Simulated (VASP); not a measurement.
# GePbO3 (Pm-3m) in VASP: a series of runs

One crystal, GePbO3, is run at these levels: PBEsol; tasks: single point.

All numbers are computed with VASP 6.6.1; they aren't measurements. Logs are shortened: lines on timing, memory, paths and dates and some standing lists are left out, and cuts for length are marked.

## 1. The crystal as given

It takes space group Pm-3m (No. 221, cubic). The conventional cell has a = 3.888 Å, b = 3.888 Å, c = 3.888 Å, α = 90.00°, β = 90.00°, γ = 90.00°. Ge (site symmetry m-3m) has 6 O at 1.94 Å as nearest neighbours. Pb (site symmetry m-3m) is surrounded by 12 O at 2.75 Å. Around O (site symmetry 4/mmm) lie 2 Ge at 1.94 Å.

The cell comes from a database or a generator and needn't be the stable form of this composition.

## 2. Single point, PBEsol

The input, INCAR:

```
SYSTEM = GePbO3
ALGO     = Normal         ! electronic algorithm
EDIFF    = 1E-6           ! SCF threshold, eV
ENCUT    = 520            ! plane-wave cutoff, eV
GGA      = PS             ! functional
ISIF     = 2              ! what is computed and relaxed
ISMEAR   = -1             ! smearing method
LASPH    = .True.         ! aspherical terms in the spheres
LCHARG   = .True.         ! write CHGCAR
LELF     = .True.         ! ELF
LREAL    = .False.        ! projectors in reciprocal space
LVHAR    = .True.       
LWAVE    = .False.        ! write WAVECAR
NBANDS   = 31             ! bands
NELM     = 80             ! most SCF steps
PREC     = Accurate       ! precision mode
SIGMA    = 0.1            ! smearing width, eV
```

The input, KPOINTS:

```
k-points
0
Gamma
  6 6 6
  0 0 0
```

The input, POSCAR:

```
GePbO3
1.0
    3.8884370000      0.0000000000      0.0000000000
    0.0000000000      3.8884370000      0.0000000000
    0.0000000000      0.0000000000      3.8884370000
Ge Pb O
1 1 3
Direct
    0.5000000000      0.5000000000      0.5000000000
    0.0000000000      0.0000000000      0.0000000000
    0.0000000000      0.5000000000      0.5000000000
    0.5000000000      0.5000000000      0.0000000000
    0.5000000000      0.0000000000      0.5000000000
```

Potentials or basis: VASP PAW PBE potentials, release 64 (Ge_d, Pb_d, O).

The run is started by

```bash
$ cat potpaw_PBE.64/Ge_d/POTCAR potpaw_PBE.64/Pb_d/POTCAR potpaw_PBE.64/O/POTCAR > POTCAR
$ mpirun -np 1 vasp_std > vasp.out
```

OUTCAR:

```text
SYSTEM = GePbO3
   EDIFF = 1E-6
   ENCUT = 520
   GGA = PS
   ISIF = 2
   ISMEAR = -1
   LASPH = .True.
   LREAL = .False.
   NELM = 80
   PREC = Accurate

 ion  position               nearest neighbor table
   1  0.500  0.500  0.500-   3 1.94   4 1.94   5 1.94   4 1.94   5 1.94   3 1.94   2 3.37   2 3.37
                             2 3.37   2 3.37   2 3.37   2 3.37   2 3.37   2 3.37
   2  0.000  0.000  0.000-   3 2.75   4 2.75   5 2.75   3 2.75   5 2.75   3 2.75   4 2.75   3 2.75
                             4 2.75   5 2.75   5 2.75   4 2.75   1 3.37   1 3.37   1 3.37   1 3.37
   3  0.000  0.500  0.500-   1 1.94   1 1.94   2 2.75   2 2.75   2 2.75   2 2.75
   4  0.500  0.500  0.000-   1 1.94   1 1.94   2 2.75   2 2.75   2 2.75   2 2.75
   5  0.500  0.000  0.500-   1 1.94   1 1.94   2 2.75   2 2.75   2 2.75   2 2.75

  LATTYP: Found a simple cubic cell.
 ALAT       =     3.8884370000

  Lattice vectors:

 A1 = (   3.8884370000,   0.0000000000,   0.0000000000)
 A2 = (   0.0000000000,   3.8884370000,   0.0000000000)
 A3 = (   0.0000000000,   0.0000000000,   3.8884370000)

Analysis of symmetry for initial positions (statically):
=====================================================================
 Subroutine PRICEL returns:
 Original cell was already a primitive cell.

 Routine SETGRP: Setting up the symmetry group for a
 simple cubic supercell.

 Subroutine GETGRP returns: Found 48 space group operations
 (whereof 48 operations were pure point group operations)
 out of a pool of 48 trial point group operations.

The static configuration has the point symmetry O_h .

Analysis of symmetry for dynamics (positions and initial velocities):
=====================================================================
 Subroutine PRICEL returns:
 Original cell was already a primitive cell.

 Routine SETGRP: Setting up the symmetry group for a
 simple cubic supercell.

 Subroutine GETGRP returns: Found 48 space group operations
 (whereof 48 operations were pure point group operations)
 out of a pool of 48 trial point group operations.

The dynamic configuration has the point symmetry O_h .

 Subroutine INISYM returns: Found 48 space group operations
 (whereof 48 operations are pure point group operations),
 and found     1 'primitive' translations

----------------------------------------------------------------------------------------

                                     Primitive cell

  volume of cell :      58.7929

  direct lattice vectors                    reciprocal lattice vectors
[... 92 lines left out ...]
   IBRION =     -1    ionic relax: 0-MD 1-quasi-New 2-CG
   NFREE  =      0    steps in history (QN), initial steepest desc. (CG)
   ISIF   =      2    stress and relaxation
   ISYM   =      2    0-nonsym 1-usesym 2-fastsym
   POTIM  = 0.5000    time-step for ionic-motion
   TEBEG  =    0.0;   TEEND  =   0.0 temperature during run
   PSTRESS=    0.0 pullay stress
   NELECT =      46.0000    total number of electrons
   NUPDOWN=      -1.0000    fix difference up-down
   EMIN   =  10.00;   EMAX   =-10.00  energy-range for DOS
   EFERMI =   0.00;   METHOD = LEGACY
   ISMEAR =    -1;   SIGMA  =   0.10  broadening in eV -4-tet -1-fermi 0-gaus
   EFERMI_NEDOS =   21; number of points for ismear=-14 and -15
   IALGO  =     38    algorithm
   IMIX   =      4    mixing-type and parameters
     AMIX     =   0.40;   BMIX     =  1.00
     AMIX_MAG =   1.60;   BMIX_MAG =  1.00
  volume/ion in A,a.u.               =      11.76        79.35
  Fermi-wavevector in a.u.,A,eV,Ry     =   1.508525  2.850698 30.962047  2.275646
  Thomas-Fermi vector in A             =   2.618967
   LORBIT       =      0    0 simple, 1 ext, 2 COOP (PROOUT), +10 PAW based schemes
   GGA     = PS    functional components
   LHFCALC =     F    Hartree Fock is set to
   AEXX    =    0.0000 exact exchange contribution
   IVDW    =     0    specifies the selected vdW correction
   LEPSILON=     F    determine dielectric tensor
   LRPA    =     F    only Hartree local field effects (RPA)
 non-spin polarized calculation
  energy-cutoff  :      520.00
  volume of cell :       58.79
 maximum number of plane-waves:      1622
 NGX is ok and might be reduce to    30
   NGX = 15   NGY = 15   NGZ = 15

 number of electron      46.0000028 magnetization

 Free energy of the ion-electron system (eV)
  ---------------------------------------------------
  ext. energy  EPLUGINS =         0.00000000
  ---------------------------------------------------
  free energy    TOTEN  =       -31.56077597 eV

  energy without entropy =      -31.55553039  energy(sigma->0) =      -31.55815318

 E-fermi :   6.5390     XC(G=0): -12.1523

 val. band max:        6.3031863822   @ k =   0.5000   0.0000   0.0000
 cond. band min:       6.9863710098   @ k =   0.1667   0.0000   0.0000
 fundamental gap:      0.6831846276
 Fermi energy:         6.5389735122

 k-point     1 :       0.0000    0.0000    0.0000
  band No.  band energies     occupation
      1     -18.1469      2.00000
      2     -18.1469      2.00000
      3     -17.9127      2.00000
      4     -17.9127      2.00000
      5     -17.9127      2.00000
      6     -13.0768      2.00000
[... 669 lines left out ...]
     30      14.9446      0.00000
     31      22.6649      0.00000

------------------------ aborting loop because EDIFF is reached ----------------------------------------

  FORCE on cell =-STRESS in cart. coord.  units (eV):
  Direction    XX          YY          ZZ          XY          YZ          ZX
  --------------------------------------------------------------------------------------
  -------------------------------------------------------------------------------------
  Total       -2.1732630     -2.1732630     -2.1732630     -0.0000000      0.0000000     -0.0000000
  in kB      -59.2239917    -59.2239917    -59.2239917     -0.0000000      0.0000000     -0.0000000
  external PRESSURE =     -59.2239917 kB  Pullay stress =       0.0000000 kB

 VOLUME and BASIS-vectors are now :
 -----------------------------------------------------------------------------
  energy-cutoff  :      520.00
  volume of cell :       58.79
      direct lattice vectors                 reciprocal lattice vectors
     3.888437000  0.000000000  0.000000000     0.257172741  0.000000000  0.000000000
     0.000000000  3.888437000  0.000000000     0.000000000  0.257172741  0.000000000
     0.000000000  0.000000000  3.888437000     0.000000000  0.000000000  0.257172741

 POSITION                                       TOTAL-FORCE (eV/Angst)
 -----------------------------------------------------------------------------------
      1.94422      1.94422      1.94422         0.000000      0.000000      0.000000
      0.00000      0.00000      0.00000         0.000000      0.000000      0.000000
      0.00000      1.94422      1.94422         0.000000      0.000000      0.000000
      1.94422      1.94422      0.00000         0.000000      0.000000      0.000000
      1.94422      0.00000      1.94422         0.000000      0.000000      0.000000
 -----------------------------------------------------------------------------------
    total drift:                                0.000000      0.000000     -0.000000

  FREE ENERGIE OF THE ION-ELECTRON SYSTEM (eV)
  ---------------------------------------------------
  free  energy   TOTEN  =       -31.5607759713 eV

  energy  without entropy=      -31.5555303876  energy(sigma->0) =      -31.55815318
```

OSZICAR:

```text
N       E                     dE             d eps       ncg     rms          rms(c)
DAV:   1     0.518154000685E+03    0.51815E+03   -0.22475E+04  1540   0.313E+03
DAV:   2     0.472162491234E+02   -0.47094E+03   -0.44131E+03  1334   0.772E+02
DAV:   3    -0.314301201467E+02   -0.78646E+02   -0.76722E+02  1451   0.214E+02
DAV:   4    -0.355864144890E+02   -0.41563E+01   -0.41393E+01  1438   0.540E+01
DAV:   5    -0.357064313110E+02   -0.12002E+00   -0.12000E+00  1599   0.936E+00    0.119E+01
DAV:   6    -0.316484903127E+02    0.40579E+01   -0.13303E+01  1730   0.509E+01    0.411E+00
DAV:   7    -0.316148873395E+02    0.33603E-01   -0.10303E+00  1405   0.672E+00    0.234E+00
DAV:   8    -0.315680399317E+02    0.46847E-01   -0.19533E-01  1492   0.384E+00    0.595E-01
DAV:   9    -0.315604417707E+02    0.75982E-02   -0.32815E-02  1943   0.197E+00    0.129E-01
DAV:  10    -0.315607505738E+02   -0.30880E-03   -0.30439E-03  1573   0.466E-01    0.489E-02
DAV:  11    -0.315607770150E+02   -0.26441E-04   -0.10640E-04  1675   0.858E-02    0.178E-02
DAV:  12    -0.315607779322E+02   -0.91729E-06   -0.12171E-05  1596   0.385E-02    0.990E-03
DAV:  13    -0.315607764331E+02    0.14991E-05   -0.28019E-06  1181   0.193E-02    0.366E-03
DAV:  14    -0.315607759713E+02    0.46185E-06   -0.10449E-06   875   0.899E-03
   1 F= -.31560776E+02 E0= -.31558153E+02  d E =-.524558E-02
```

Wall time 32 s (1 thread of Intel Xeon Platinum 8259CL at 2.50GHz (Skylake/Cascade Lake), shared host); peak memory 0.19 GiB.

What came out:

```
Free energy            : -31.5608 eV
Pressure               : -5.9 GPa
Band gap on the k mesh : none (metal or under the smearing width)
```

Caveat: the PAW data sets were made with another functional, which shifts forces and pressure a little.

[end of part 1 of 2]
